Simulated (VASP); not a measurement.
# Vibrations of EuTiO3 at several levels of theory, part 2 of 4

Aim: the vibrations of EuTiO3 at the zone centre, at several levels of theory. The starting structure is a measured crystal structure from the Crystallography Open Database. These runs hold a net moment, 7.0 μB a cell; experiment finds antiferromagnetic order in this phase at low temperature (arxiv:0706.1882), so these aren't the modes of its ground state.

VASP 6.6.1.

### 2. Modes with LDA+U (Eu f 6 eV, Ti d 4 eV) (continued)

Level of this step: LDA, DFT+U (Eu f 6 eV, Ti d 4 eV), spin-polarised from a ferromagnetic start; plane waves and PAW (Eu, Ti_sv, O) (VASP).

OUTCAR, selected parts (step 2):

```text
ion  position               nearest neighbor table
   1  0.000  0.000  0.000-   3 2.75   4 2.75   5 2.75   3 2.75   4 2.75   4 2.75   5 2.75   4 2.75
                             3 2.75   5 2.75   3 2.75   5 2.75
   2  0.500  0.500  0.500-   3 1.94   4 1.94   5 1.94   5 1.94   3 1.94   4 1.94
   3  0.500  0.000  0.500-   2 1.94   2 1.94   1 2.75   1 2.75   1 2.75   1 2.75
   4  0.000  0.500  0.500-   2 1.94   2 1.94   1 2.75   1 2.75   1 2.75   1 2.75
   5  0.500  0.500  0.000-   2 1.94   2 1.94   1 2.75   1 2.75   1 2.75   1 2.75

  LATTYP: Found a simple cubic cell.
 ALAT       =     3.8830152061

 Subroutine GETGRP returns: Found 48 space group operations
 (whereof 48 operations were pure point group operations)

The static configuration has the point symmetry O_h .

 Found     20 irreducible k-points:

   k-points           NKPTS =     20   k-points in BZ     NKDIM =     20   number of bands    NBANDS=     37

   dimension x,y,z NGX =    30 NGY =   30 NGZ =   30
   dimension x,y,z NGXF=    60 NGYF=   60 NGZF=   60

   ENCUT  =  520.0 eV  38.22 Ry    6.18 a.u.   7.22  7.22  7.22*2*pi/ulx,y,z

   NELECT =      47.0000    total number of electrons

 k-points in reciprocal lattice and weights: Automatic mesh
   0.00000000  0.00000000  0.00000000       0.005
   0.16666667  0.00000000  0.00000000       0.028
   0.33333333  0.00000000  0.00000000       0.028
   0.50000000  0.00000000  0.00000000       0.014
   0.16666667  0.16666667  0.00000000       0.056
   0.33333333  0.16666667  0.00000000       0.111
   0.50000000  0.16666667  0.00000000       0.056
   0.33333333  0.33333333  0.00000000       0.056
   0.50000000  0.33333333  0.00000000       0.056
[...]
0.50000000  0.50000000  0.33333333       0.028
   0.50000000  0.50000000  0.50000000       0.005

atom =   1  type =  1  l = 3

 onsite density matrix

spin component  1

  0.9797 -0.0000 -0.0029  0.0000  0.0000 -0.0000 -0.0000
 -0.0000  0.9399 -0.0000 -0.0000 -0.0000 -0.0000 -0.0000
 -0.0029 -0.0000  0.9812 -0.0000 -0.0000  0.0000  0.0000
  0.0000 -0.0000 -0.0000  0.9774 -0.0000  0.0000 -0.0000
  0.0000 -0.0000 -0.0000 -0.0000  0.9812 -0.0000  0.0029
 -0.0000 -0.0000  0.0000  0.0000 -0.0000  0.9835 -0.0000
 -0.0000 -0.0000  0.0000 -0.0000  0.0029 -0.0000  0.9797

spin component  2

  0.0024  0.0000 -0.0015  0.0000 -0.0000  0.0000  0.0000
  0.0000  0.0015  0.0000  0.0000 -0.0000  0.0000  0.0000
 -0.0015  0.0000  0.0032  0.0000  0.0000 -0.0000  0.0000
  0.0000  0.0000  0.0000  0.0013 -0.0000  0.0000 -0.0000
 -0.0000 -0.0000  0.0000 -0.0000  0.0032  0.0000  0.0015
  0.0000  0.0000 -0.0000  0.0000  0.0000  0.0043  0.0000
  0.0000  0.0000  0.0000 -0.0000  0.0015  0.0000  0.0024

 occupancies and eigenvectors

  o =  0.0013  v =  0.0000  0.0000  0.0000  0.0000  0.0000  0.0000  0.0000  0.0000  0.0000  0.0000 -1.0000  0.0000  0.0001 -0.0000      0.0000  0.0000  0.0000  0.0000  0.0000  0.0000  0.0000  0.0000  0.0000  0.0000  0.0000  0.0000  0.0000  0.0000
  o =  0.0013  v =  0.0000  0.0000  0.0000  0.0000  0.0000  0.0000  0.0000  0.0000  0.0000  0.0000  0.0001  0.6124 -0.0000 -0.7905      0.0000  0.0000  0.0000  0.0000  0.0000  0.0000  0.0000  0.0000  0.0000  0.0000  0.0000  0.0000  0.0000  0.0000
  o =  0.0013  v =  0.0000  0.0000  0.0000  0.0000  0.0000  0.0000  0.0000 -0.7906 -0.0000 -0.6124 -0.0000  0.0000  0.0000 -0.0000      0.0000  0.0000  0.0000  0.0000  0.0000  0.0000  0.0000  0.0000  0.0000  0.0000  0.0000  0.0000  0.0000  0.0000
  o =  0.0015  v =  0.0000  0.0000  0.0000  0.0000  0.0000  0.0000  0.0000  0.0000 -1.0000  0.0000 -0.0000  0.0000  0.0000 -0.0000      0.0000  0.0000  0.0000  0.0000  0.0000  0.0000  0.0000  0.0000  0.0000  0.0000  0.0000  0.0000  0.0000  0.0000
  o =  0.0043  v =  0.0000  0.0000  0.0000  0.0000  0.0000  0.0000  0.0000 -0.0000  0.0000  0.0000  0.0001 -0.0000  1.0000 -0.0000      0.0000  0.0000  0.0000  0.0000  0.0000  0.0000  0.0000  0.0000  0.0000  0.0000  0.0000  0.0000  0.0000  0.0000
  o =  0.0043  v =  0.0000  0.0000  0.0000  0.0000  0.0000  0.0000  0.0000  0.0000 -0.0000 -0.0000  0.0000  0.7905  0.0000  0.6124      0.0000  0.0000  0.0000  0.0000  0.0000  0.0000  0.0000  0.0000  0.0000  0.0000  0.0000  0.0000  0.0000  0.0000
  o =  0.0043  v =  0.0000  0.0000  0.0000  0.0000  0.0000  0.0000  0.0000 -0.6124 -0.0000  0.7906 -0.0000  0.0000 -0.0000  0.0000      0.0000  0.0000  0.0000  0.0000  0.0000  0.0000  0.0000  0.0000  0.0000  0.0000  0.0000  0.0000  0.0000  0.0000
  o =  0.9399  v =  0.0000  1.0000  0.0000 -0.0000  0.0000  0.0000  0.0000  0.0000  0.0000  0.0000  0.0000  0.0000  0.0000  0.0000      0.0000  0.0000  0.0000  0.0000  0.0000  0.0000  0.0000  0.0000  0.0000  0.0000  0.0000  0.0000  0.0000  0.0000
  o =  0.9774  v = -0.0000  0.0000 -0.0000  1.0000  0.0042 -0.0011 -0.0054  0.0000  0.0000  0.0000  0.0000  0.0000  0.0000  0.0000      0.0000  0.0000  0.0000  0.0000  0.0000  0.0000  0.0000  0.0000  0.0000  0.0000  0.0000  0.0000  0.0000  0.0000
  o =  0.9774  v =  0.0000  0.0000  0.0000  0.0068 -0.6132 -0.0000  0.7899  0.0000  0.0000  0.0000  0.0000  0.0000  0.0000  0.0000      0.0000  0.0000  0.0000  0.0000  0.0000  0.0000  0.0000  0.0000  0.0000  0.0000  0.0000  0.0000  0.0000  0.0000
  o =  0.9774  v =  0.7906 -0.0000  0.6124  0.0000  0.0000 -0.0000 -0.0000  0.0000  0.0000  0.0000  0.0000  0.0000  0.0000  0.0000      0.0000  0.0000  0.0000  0.0000  0.0000  0.0000  0.0000  0.0000  0.0000  0.0000  0.0000  0.0000  0.0000  0.0000
  o =  0.9835  v =  0.0000 -0.0000 -0.0000  0.0011 -0.0018  1.0000 -0.0014  0.0000  0.0000  0.0000  0.0000  0.0000  0.0000  0.0000      0.0000  0.0000  0.0000  0.0000  0.0000  0.0000  0.0000  0.0000  0.0000  0.0000  0.0000  0.0000  0.0000  0.0000
  o =  0.9835  v = -0.0000 -0.0000  0.0000  0.0000  0.7899  0.0022  0.6133  0.0000  0.0000  0.0000  0.0000  0.0000  0.0000  0.0000      0.0000  0.0000  0.0000  0.0000  0.0000  0.0000  0.0000  0.0000  0.0000  0.0000  0.0000  0.0000  0.0000  0.0000
  o =  0.9835  v = -0.6124 -0.0000  0.7906  0.0000 -0.0000  0.0000 -0.0000  0.0000  0.0000  0.0000  0.0000  0.0000  0.0000  0.0000      0.0000  0.0000  0.0000  0.0000  0.0000  0.0000  0.0000  0.0000  0.0000  0.0000  0.0000  0.0000  0.0000  0.0000

atom =   2  type =  2  l = 2

 onsite density matrix

spin component  1

  0.1195  0.0000  0.0000 -0.0000 -0.0000
  0.0000  0.1195 -0.0000 -0.0000 -0.0000
  0.0000 -0.0000  0.2599 -0.0000  0.0001
 -0.0000 -0.0000 -0.0000  0.1194  0.0000
 -0.0000 -0.0000  0.0001  0.0000  0.2600

spin component  2

  0.1049  0.0000 -0.0000 -0.0000 -0.0000
  0.0000  0.1049 -0.0000 -0.0000 -0.0000
 -0.0000 -0.0000  0.2580 -0.0000  0.0001
 -0.0000 -0.0000 -0.0000  0.1048  0.0000
 -0.0000 -0.0000  0.0001  0.0000  0.2581

[...]
1.941508  0.000000  1.941508     0.004700    0.907200    0.000000
      0.000000  1.941508  1.941508    -0.016291   -0.261740   -0.000000
      1.941508  1.941508  0.000000     0.004700   -0.261740    0.000000

   4 f  =    7.756483 THz    48.735418 2PiTHz  258.728414 cm-1    32.078221 meV
             X         Y         Z           dx          dy          dz
      0.000000  0.000000  0.000000     0.006669   -0.000443    0.172526
      1.941508  1.941508  1.941508    -0.031053    0.002064   -0.803397
      1.941508  0.000000  1.941508     0.015461   -0.000147    0.400004
      0.000000  1.941508  1.941508     0.002215   -0.001028    0.400004
      1.941508  1.941508  0.000000     0.015461   -0.001028    0.057293

   5 f  =    7.756483 THz    48.735418 2PiTHz  258.728414 cm-1    32.078221 meV
             X         Y         Z           dx          dy          dz
      0.000000  0.000000  0.000000     0.163723   -0.054431   -0.006468
      1.941508  1.941508  1.941508    -0.762406    0.253467    0.030120
      1.941508  0.000000  1.941508     0.379595   -0.018075   -0.014997
      0.000000  1.941508  1.941508     0.054369   -0.126199   -0.014997
      1.941508  1.941508  0.000000     0.379595   -0.126199   -0.002148

   6 f  =    7.756483 THz    48.735418 2PiTHz  258.728414 cm-1    32.078221 meV
             X         Y         Z           dx          dy          dz
      0.000000  0.000000  0.000000     0.054407    0.163850   -0.001682
      1.941508  1.941508  1.941508    -0.253354   -0.762998    0.007832
      1.941508  0.000000  1.941508     0.126143    0.054412   -0.003900
      0.000000  1.941508  1.941508     0.018067    0.379890   -0.003900
      1.941508  1.941508  0.000000     0.126143    0.379890   -0.000559

   7 f  =    6.444457 THz    40.491718 2PiTHz  214.963950 cm-1    26.652121 meV
             X         Y         Z           dx          dy          dz
      0.000000  0.000000  0.000000     0.000000    0.000000    0.000000
      1.941508  1.941508  1.941508     0.000000   -0.000000    0.000000
      1.941508  0.000000  1.941508    -0.533935   -0.000000    0.397703
      0.000000  1.941508  1.941508     0.000000    0.238214   -0.397703
      1.941508  1.941508  0.000000     0.533935   -0.238214    0.000000

   8 f  =    6.444457 THz    40.491718 2PiTHz  214.963950 cm-1    26.652121 meV
             X         Y         Z           dx          dy          dz
      0.000000  0.000000  0.000000    -0.000000   -0.000000    0.000000
      1.941508  1.941508  1.941508     0.000000    0.000000   -0.000000
      1.941508  0.000000  1.941508     0.422229    0.000000    0.567205
      0.000000  1.941508  1.941508     0.000000   -0.000571   -0.567205
      1.941508  1.941508  0.000000    -0.422229    0.000571   -0.000000

   9 f  =    6.444457 THz    40.491718 2PiTHz  214.963950 cm-1    26.652121 meV
             X         Y         Z           dx          dy          dz
      0.000000  0.000000  0.000000     0.000000   -0.000000   -0.000000
      1.941508  1.941508  1.941508    -0.000000    0.000000   -0.000000
      1.941508  0.000000  1.941508    -0.191404    0.000000    0.141811
      0.000000  1.941508  1.941508     0.000000   -0.665773   -0.141811
      1.941508  1.941508  0.000000     0.191404    0.665773   -0.000000

  10 f  =    2.791127 THz    17.537166 2PiTHz   93.101965 cm-1    11.543167 meV
             X         Y         Z           dx          dy          dz
      0.000000  0.000000  0.000000    -0.588849   -0.063487   -0.000004
      1.941508  1.941508  1.941508     0.348713    0.037597    0.000002
      1.941508  0.000000  1.941508     0.453564    0.035551    0.000003
      0.000000  1.941508  1.941508     0.329736    0.048901    0.000003
      1.941508  1.941508  0.000000     0.453564    0.048901    0.000002

  11 f  =    2.791127 THz    17.537166 2PiTHz   93.101965 cm-1    11.543167 meV
             X         Y         Z           dx          dy          dz
      0.000000  0.000000  0.000000    -0.002412    0.022406   -0.591832
      1.941508  1.941508  1.941508     0.001428   -0.013269    0.350480
      1.941508  0.000000  1.941508     0.001858   -0.012547    0.455862
      0.000000  1.941508  1.941508     0.001350   -0.017258    0.455862
      1.941508  1.941508  0.000000     0.001858   -0.017258    0.331407

  12 f  =    2.791127 THz    17.537166 2PiTHz   93.101965 cm-1    11.543167 meV
             X         Y         Z           dx          dy          dz
      0.000000  0.000000  0.000000     0.063442   -0.588422   -0.022536
      1.941508  1.941508  1.941508    -0.037570    0.348460    0.013345
      1.941508  0.000000  1.941508    -0.048866    0.329497    0.017358
      0.000000  1.941508  1.941508    -0.035525    0.453235    0.017358
      1.941508  1.941508  0.000000    -0.048866    0.453235    0.012619

  13 f/i=    0.018195 THz     0.114322 2PiTHz    0.606920 cm-1     0.075248 meV
             X         Y         Z           dx          dy          dz
      0.000000  0.000000  0.000000    -0.212992   -0.757544    0.003440
      1.941508  1.941508  1.941508    -0.118312   -0.420799    0.001911
      1.941508  0.000000  1.941508    -0.067998   -0.242479    0.001098
      0.000000  1.941508  1.941508    -0.068176   -0.241848    0.001098
      1.941508  1.941508  0.000000    -0.067998   -0.241848    0.001101

  14 f/i=    0.018195 THz     0.114322 2PiTHz    0.606920 cm-1     0.075248 meV
             X         Y         Z           dx          dy          dz
      0.000000  0.000000  0.000000     0.757552   -0.212991    0.000619
      1.941508  1.941508  1.941508     0.420803   -0.118312    0.000344
      1.941508  0.000000  1.941508     0.241850   -0.068175    0.000198
      0.000000  1.941508  1.941508     0.242482   -0.067998    0.000198
      1.941508  1.941508  0.000000     0.241850   -0.067998    0.000198

  15 f/i=    0.018195 THz     0.114322 2PiTHz    0.606920 cm-1     0.075248 meV
             X         Y         Z           dx          dy          dz
      0.000000  0.000000  0.000000     0.000335    0.003479    0.786917
      1.941508  1.941508  1.941508     0.000186    0.001933    0.437115
      1.941508  0.000000  1.941508     0.000107    0.001114    0.251225
      0.000000  1.941508  1.941508     0.000107    0.001111    0.251225
      1.941508  1.941508  0.000000     0.000107    0.001111    0.251881

 ELASTIC MODULI CONTR FROM IONIC RELAXATION (kBar)
 Direction    XX          YY          ZZ          XY          YZ          ZX
 --------------------------------------------------------------------------------
 XX           0.0000      0.0000      0.0000      0.0000      0.0000      0.0000
 YY           0.0000      0.0000      0.0000      0.0000      0.0000      0.0000
 ZZ           0.0000      0.0000      0.0000      0.0000      0.0000      0.0000
 XY           0.0000      0.0000      0.0000      0.0000      0.0000      0.0000
 YZ           0.0000      0.0000      0.0000      0.0000      0.0000      0.0000
 ZX           0.0000      0.0000      0.0000      0.0000      0.0000      0.0000
 --------------------------------------------------------------------------------

 total charge
# of ion       s       p       d       f       tot
--------------------------------------------------
    1        2.012   5.732   0.247   6.832  14.823
    2        2.248   6.357   1.678   0.000  10.283
    3        1.551   3.488   0.000   0.000   5.039
    4        1.551   3.488   0.000   0.000   5.039
    5        1.551   3.488   0.000   0.000   5.039
--------------------------------------------------
tot          8.913  22.552   1.925   6.832  40.222

 magnetization (x)
# of ion       s       p       d       f       tot
--------------------------------------------------
    1       -0.012  -0.094   0.031   6.797   6.723
    2        0.000   0.001   0.047   0.000   0.048
    3       -0.001  -0.017   0.000   0.000  -0.018
    4       -0.001  -0.017   0.000   0.000  -0.018
    5       -0.001  -0.017   0.000   0.000  -0.018
--------------------------------------------------
tot         -0.013  -0.144   0.079   6.797   6.719

[... 6 further parts left out ...]
[key lines of the parts left out:]
E-fermi :   5.8547
```

The last energy, forces, stress and levels in OUTCAR belong to the last displaced cell, not to the cell of POSCAR. The PAW data sets were made with PBE, a small mismatch for LDA.

LDA+U (Eu f 6 eV, Ti d 4 eV): the zone-centre modes are T1u (3) 609.5, T1u (2) 258.7, T2u 215.0, T1u (1) 93.1 cm⁻¹.

### 3. Modes with LDA+U (Eu f 6 eV, Ti d 4 eV) at the measured cell

A relaxation of the atoms in the fixed cell, not shown, had nothing to move.

The input, INCAR:

```
SYSTEM = EuTiO3
PREC = Accurate
ENCUT = 520
EDIFF = 1E-08
NELM = 150
ISMEAR = 0
SIGMA = 0.03
LREAL = .FALSE.
ALGO = Normal
GGA = CA
NBANDS = 37
ISPIN = 2
MAGMOM = 7 1 0 0 0
LDAU = .TRUE.
LDAUTYPE = 2
LDAUL = 3 2 -1
LDAUU = 6 4 0
LDAUJ = 0 0 0
LDAUPRINT = 1
LASPH = .TRUE.
LMAXMIX = 6
AMIX = 0.2
BMIX = 1E-04
AMIX_MAG = 0.8
BMIX_MAG = 1E-04
LORBIT = 11
LWAVE = .FALSE.
LCHARG = .FALSE.
KPAR = 8
IBRION = 6
NFREE = 2
POTIM = 0.015
NSW = 1
ISIF = 2
```

The input, POSCAR:

```
EuTiO3
1.0
    3.9050000000      0.0000000000      0.0000000000
    0.0000000000      3.9050000000      0.0000000000
    0.0000000000      0.0000000000      3.9050000000
Eu Ti O
1 1 3
Direct
    0.0000000000      0.0000000000      0.0000000000
    0.5000000000      0.5000000000      0.5000000000
    0.5000000000      0.0000000000      0.5000000000
    0.0000000000      0.5000000000      0.5000000000
    0.5000000000      0.5000000000      0.0000000000
```

The input, KPOINTS:

```
Automatic mesh
0
Gamma
6 6 6
0 0 0
```

The projector-augmented-wave data sets are Eu, Ti_sv and O (PBE family, release 64).

Launch:

```sh
mpirun -np 8 vasp_std
```

Output:

```text
[banner, memory and clock lines left out]
running    8 mpi-ranks, on    1 nodes
[...]
[... a notice as in an earlier step ...]

 [... a notice as in an earlier step ...]

 LDA part: xc-table for (Slater(with rela. corr.)+CA(PZ))
 , standard interpolation
 POSCAR, INCAR and KPOINTS ok, starting setup
[...]
entering main loop
       N       E                     dE             d eps       ncg     rms          rms(c)
DAV:   1     0.473245673268E+03    0.47325E+03   -0.20151E+04  4469   0.506E+03
DAV:   2     0.218584512146E+02   -0.45139E+03   -0.38354E+03  4281   0.761E+02
DAV:   3    -0.470591478974E+02   -0.68918E+02   -0.67470E+02  4681   0.194E+02
DAV:   4    -0.533355232516E+02   -0.62764E+01   -0.62400E+01  5682   0.455E+01
[...]
DAV:  23    -0.500551371860E+02   -0.22224E-07   -0.23156E-07  4011   0.245E-03    0.187E-03
DAV:  24    -0.500551372042E+02   -0.18114E-07   -0.40575E-08  4148   0.177E-03    0.176E-03
DAV:  25    -0.500551372051E+02   -0.89858E-09   -0.68851E-09  2414   0.805E-04
   1 F= -.50055137E+02 E0= -.50055137E+02  d E =-.616541E-18  mag=     7.0000
[... from here on, the cycles between the ionic steps are left out ...]
   2 F= -.50054855E+02 E0= -.50054855E+02  d E =-.627339E-18  mag=     7.0000
   3 F= -.50054855E+02 E0= -.50054855E+02  d E =-.629130E-18  mag=     7.0000
   4 F= -.50054100E+02 E0= -.50054100E+02  d E =-.445855E-18  mag=     7.0000
   5 F= -.50054100E+02 E0= -.50054100E+02  d E =-.446015E-18  mag=     7.0000
   6 F= -.50054736E+02 E0= -.50054736E+02  d E =-.601349E-18  mag=     7.0000
   7 F= -.50054736E+02 E0= -.50054736E+02  d E =-.603763E-18  mag=     7.0000
   8 F= -.50053284E+02 E0= -.50053284E+02  d E =-.477318E-18  mag=     7.0000
   9 F= -.50053284E+02 E0= -.50053284E+02  d E =-.478528E-18  mag=     7.0000
 Finite differences progress:
  Degree of freedom:   4/  4
  Displacement:        2/  2
  Total:               8/  8
```

Wall time 2.2 min (8 MPI ranks of Intel Xeon 6975P-C (Granite Rapids), shared host); peak memory 3.9 GiB; 14 min of CPU time.

Parts of OUTCAR (step 3):

```text
  Total       -1.2076311     -1.1919243     -1.2076311      0.0000000      0.0000000      0.0000000
  in kB      -32.4923963    -32.0697909    -32.4923963      0.0000000      0.0000000      0.0000000
  external PRESSURE =     -32.3515278 kB  Pullay stress =       0.0000000 kB

 POSITION                                       TOTAL-FORCE (eV/Angst)
 -----------------------------------------------------------------------------------
      0.00000      0.00000      0.00000         0.000000     -0.014769      0.000000
      1.95250      1.95250      1.95250         0.000000     -0.085019      0.000000
      1.95250     -0.01500      1.95250        -0.000000      0.247077     -0.000000
      0.00000      1.95250      1.95250        -0.000000     -0.073645      0.000000
      1.95250      1.95250      0.00000         0.000000     -0.073645      0.000000
 -----------------------------------------------------------------------------------
    total drift:                               -0.000000      0.000336     -0.000000

  FREE ENERGIE OF THE ION-ELECTRON SYSTEM (eV)
  ---------------------------------------------------
  free  energy   TOTEN  =       -50.0532843778 eV

  energy  without entropy=      -50.0532843778  energy(sigma->0) =      -50.05328438

 magnetization (x)
# of ion       s       p       d       f       tot
--------------------------------------------------
    1       -0.012  -0.094   0.031   6.800   6.725
    2        0.000   0.001   0.046   0.000   0.047
    3       -0.001  -0.017   0.000   0.000  -0.017
    4       -0.001  -0.017   0.000   0.000  -0.017
    5       -0.001  -0.017   0.000   0.000  -0.017
--------------------------------------------------
tot         -0.013  -0.144   0.077   6.800   6.719

[... 1 part as in an earlier step ...]

[... 2 further parts left out ...]
[key lines of the parts left out:]
E-fermi :   5.6672
```

The last energy, forces and stress in OUTCAR belong to the last displaced cell, not to that of POSCAR.

With LDA+U (Eu f 6 eV, Ti d 4 eV) at the measured cell the modes are T1u (3) 585.0, T1u (2) 251.5, T2u 214.4, T1u (1) 82.3 cm⁻¹; the largest shift is -24.5 cm⁻¹, in T1u (3), from LDA+U (Eu f 6 eV, Ti d 4 eV).

(Part 2 of 4 ends here.)

[Lines on the potential files, build, host, timing and source positions are cut from VASP's logs without a mark.]

[Logs are printed without paths, hosts, clocks, repeated set-up lines and the standing remarks that a program may print on its own settings, such as how far it seeks lower states.]

[Hosts, paths, dates, database ids (printed as entryN), source tags and the programs' standing remarks are cut or masked in the printed files.]
